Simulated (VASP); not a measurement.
**Which magnetic order does DyB2C2 take?**

Is DyB2C2 a ferromagnet or an antiferromagnet at this level? The start is a cell from a database of measured crystal structures.

Program: VASP 6.6.1. Level of theory: PBE, DFT+U (Dy f 6 eV), spin-polarised, from parallel moments; plane waves and PAW (Dy, B, C), in the first sound run; inputs show where later runs differ. Results are calculated unless marked as measured.

## Step 1: The starting structure

Symmetry: P4/mbm, No. 127, tetragonal system. Conventional cell: a = 5.342 Å, b = 5.342 Å, c = 3.542 Å, α = 90.00°, β = 90.00°, γ = 90.00°. Nearest to Dy lie 8 C at 2.67 Å and 8 B at 2.73 Å. B has 3 C at 1.52 to 1.60 Å and 1 B at 2.05 Å and 4 Dy at 2.73 Å nearest. C has 3 B at 1.52 to 1.60 Å and 1 C at 2.46 Å and 4 Dy at 2.67 Å nearest. Farther neighbours are not listed.

Coordinates:

```xyz
10
Lattice="5.3420 0.0000 0.0000 0.0000 5.3420 0.0000 0.0000 0.0000 3.5420" Properties=species:S:1:pos:R:3 pbc="T T T"
Dy    0.0000    0.0000    0.0000
Dy    2.6710    2.6710    0.0000
B     1.9445    4.6155    1.7710
B     0.7265    1.9445    1.7710
B     3.3975    0.7265    1.7710
B     4.6155    3.3975    1.7710
C     0.8707    3.5417    1.7710
C     1.8003    0.8707    1.7710
C     4.4713    1.8003    1.7710
C     3.5417    4.4713    1.7710
```

## Step 2: Magnetic order, 10 atoms, start order ferro

Each run starts from other signs of the moments at the same geometry and cutoff; gentle mixing helps it keep them. Any wave vector in a name is a fraction of the reciprocal vectors of the first cell as typed.

Contents of INCAR:

```
SYSTEM = DyB2C2
PREC = Normal
ENCUT = 480
EDIFF = 1E-06
NELM = 150
ISMEAR = -1
SIGMA = 0.15
LREAL = .FALSE.
ALGO = Normal
GGA = PE
NBANDS = 46
ISPIN = 2
MAGMOM = 5 5 0 0 0 0 0 0 0 0
LDAU = .TRUE.
LDAUTYPE = 2
LDAUL = 3 -1 -1
LDAUU = 6 0 0
LDAUJ = 0 0 0
LDAUPRINT = 1
LASPH = .TRUE.
LMAXMIX = 6
AMIX = 0.2
BMIX = 1E-04
AMIX_MAG = 0.8
BMIX_MAG = 1E-04
LORBIT = 11
LWAVE = .FALSE.
LCHARG = .TRUE.
KPAR = 4
```

Contents of POSCAR:

```
DyB2C2
1.0
    5.3420000000      0.0000000000      0.0000000000
    0.0000000000      5.3420000000      0.0000000000
    0.0000000000      0.0000000000      3.5420000000
Dy B C
2 4 4
Direct
    0.0000000000      0.0000000000      0.0000000000
    0.5000000000      0.5000000000      0.0000000000
    0.3640000000      0.8640000000      0.5000000000
    0.1360000000      0.3640000000      0.5000000000
    0.6360000000      0.1360000000      0.5000000000
    0.8640000000      0.6360000000      0.5000000000
    0.1630000000      0.6630000000      0.5000000000
    0.3370000000      0.1630000000      0.5000000000
    0.8370000000      0.3370000000      0.5000000000
    0.6630000000      0.8370000000      0.5000000000
```

Contents of KPOINTS:

```
Automatic mesh
0
Gamma
6 6 10
0 0 0
```

The projector-augmented-wave data sets are Dy, B and C (PBE family, release 64).

Started as:

```bash
$ mpirun -np 4 vasp_std
```

Output:

```text
[banner, memory and clock lines left out]
running    4 mpi-ranks, on    1 nodes
 distrk:  each k-point on    1 cores,    4 groups
 distr:  one band on    1 cores,    1 groups

 POSCAR found type information on POSCAR DyB C
 POSCAR found :  3 types and      10 ions
 LDA part: xc-table for (Slater+PW92), standard interpolation
 POSCAR, INCAR and KPOINTS ok, starting setup
 FFT: planning ... GRIDC
 FFT: planning ... GRID_SOFT
 FFT: planning ... GRID
 WAVECAR not read
 entering main loop
       N       E                     dE             d eps       ncg     rms          rms(c)
DAV:   1     0.521859844973E+03    0.52186E+03   -0.23693E+04 17424   0.706E+03
DAV:   2     0.494780016583E+02   -0.47238E+03   -0.42137E+03 17772   0.829E+02
DAV:   3    -0.677483118028E+02   -0.11723E+03   -0.10824E+03 17286   0.250E+02
DAV:   4    -0.821041624103E+02   -0.14356E+02   -0.13847E+02 19818   0.757E+01
DAV:   5    -0.844848012352E+02   -0.23806E+01   -0.23577E+01 21576   0.292E+01    0.573E+01
DAV:   6    -0.946283018942E+02   -0.10144E+02   -0.19041E+02 16178   0.326E+02    0.376E+02
DAV:   7    -0.877126807588E+02    0.69156E+01   -0.17950E+01 19392   0.485E+01    0.288E+02
DAV:   8    -0.863508697614E+02    0.13618E+01   -0.19410E+00 20690   0.118E+01    0.268E+02
DAV:   9    -0.887754263399E+02   -0.24246E+01   -0.75984E-01 21696   0.242E+01    0.277E+02
DAV:  10    -0.870677809557E+02    0.17076E+01   -0.26506E+01 17296   0.101E+02    0.219E+02
DAV:  11    -0.771832393150E+02    0.98845E+01   -0.10249E+01 19452   0.172E+02    0.335E+02
DAV:  12    -0.924070521379E+02   -0.15224E+02   -0.54858E+00 19846   0.316E+01    0.370E+02
DAV:  13    -0.939189467984E+02   -0.15119E+01   -0.92052E-01 21120   0.219E+01    0.360E+02
DAV:  14    -0.881922109567E+02    0.57267E+01   -0.28725E+00 18520   0.717E+01    0.310E+02
DAV:  15    -0.808789556123E+02    0.73133E+01   -0.47131E+00 19636   0.821E+01    0.267E+02
DAV:  16    -0.798926808635E+02    0.98627E+00   -0.14027E+01 21024   0.894E+01    0.181E+02
DAV:  17    -0.805263313364E+02   -0.63365E+00   -0.22568E+00 21396   0.150E+01    0.166E+02
DAV:  18    -0.812188941066E+02   -0.69256E+00   -0.58092E-01 20418   0.263E+01    0.155E+02
DAV:  19    -0.813474942051E+02   -0.12860E+00   -0.20863E-01 21106   0.608E+00    0.137E+02
DAV:  20    -0.814859225731E+02   -0.13843E+00   -0.11328E-01 18180   0.134E+01    0.941E+01
DAV:  21    -0.814930344311E+02   -0.71119E-02   -0.81943E-01 16622   0.598E+01    0.438E+01
DAV:  22    -0.822065434271E+02   -0.71351E+00   -0.66681E-01 20522   0.361E+01    0.593E+01
DAV:  23    -0.823220287891E+02   -0.11549E+00   -0.25642E-01 21024   0.600E+00    0.715E+01
DAV:  24    -0.823196928482E+02    0.23359E-02   -0.52487E-02 20756   0.107E+00    0.694E+01
DAV:  25    -0.822247452948E+02    0.94948E-01   -0.14929E-02 16604   0.617E+00    0.615E+01
DAV:  26    -0.824280869655E+02   -0.20334E+00   -0.43929E-02 16118   0.101E+01    0.691E+01
DAV:  27    -0.821844211419E+02    0.24367E+00   -0.19037E-01 15892   0.243E+01    0.455E+01
DAV:  28    -0.821392474440E+02    0.45174E-01   -0.70336E-02 20082   0.634E+00    0.429E+01
DAV:  29    -0.820405246062E+02    0.98723E-01   -0.55361E-02 20380   0.896E+00    0.418E+01
DAV:  30    -0.820021730854E+02    0.38352E-01   -0.10540E-01 21084   0.140E+01    0.469E+01
[...]
DAV:  56    -0.822175998530E+02   -0.23214E-05   -0.20815E-04 19510   0.434E-01    0.219E+00
DAV:  57    -0.822176099600E+02   -0.10107E-04   -0.34369E-04 16612   0.113E+00    0.199E+00
DAV:  58    -0.822176033162E+02    0.66438E-05   -0.57176E-04 17966   0.104E+00    0.175E+00
DAV:  59    -0.822176469739E+02   -0.43658E-04   -0.29481E-04 21618   0.321E-01    0.213E+00
DAV:  60    -0.822176965239E+02   -0.49550E-04   -0.54091E-05 20808   0.305E-01    0.165E+00
DAV:  61    -0.822176431529E+02    0.53371E-04   -0.18040E-04 18766   0.813E-01    0.112E+00
DAV:  62    -0.822176140101E+02    0.29143E-04   -0.15383E-04 20792   0.488E-01    0.927E-01
DAV:  63    -0.822176325921E+02   -0.18582E-04   -0.89211E-05 20636   0.188E-01    0.771E-01
DAV:  64    -0.822176406006E+02   -0.80085E-05   -0.11437E-05 17586   0.186E-01    0.375E-01
DAV:  65    -0.822176475403E+02   -0.69397E-05   -0.78446E-06 14166   0.158E-01    0.395E-01
DAV:  66    -0.822176493334E+02   -0.17931E-05   -0.11460E-05 15954   0.158E-01    0.349E-01
DAV:  67    -0.822176502667E+02   -0.93334E-06   -0.27054E-06  9484   0.701E-02
   1 F= -.82217650E+02 E0= -.82145759E+02  d E =-.143782E+00  mag=    10.0845
```

Wall time 3.9 min (4 MPI ranks of Intel Xeon 6975P-C (Granite Rapids), shared host); peak memory 1.8 GiB.

The logs omit lines about the potential files and the build; timing stands in the text.

(Part 1 of 4 ends here.)

[Lines on the potential files, build, host, timing and source positions are cut from VASP's logs without a mark.]

[Logs are printed without paths, hosts, clocks, repeated set-up lines and the standing remarks that a program may print on its own settings, such as how far it seeks lower states.]

[Hosts, paths, dates, database ids (printed as entryN), source tags and the programs' standing remarks are cut or masked in the printed files.]

[Runs that stopped without an error message from VASP are left out.]

[In band tables of VASP the shares of atoms and orbitals are scaled to a sum of 1 inside the atoms' spheres.]
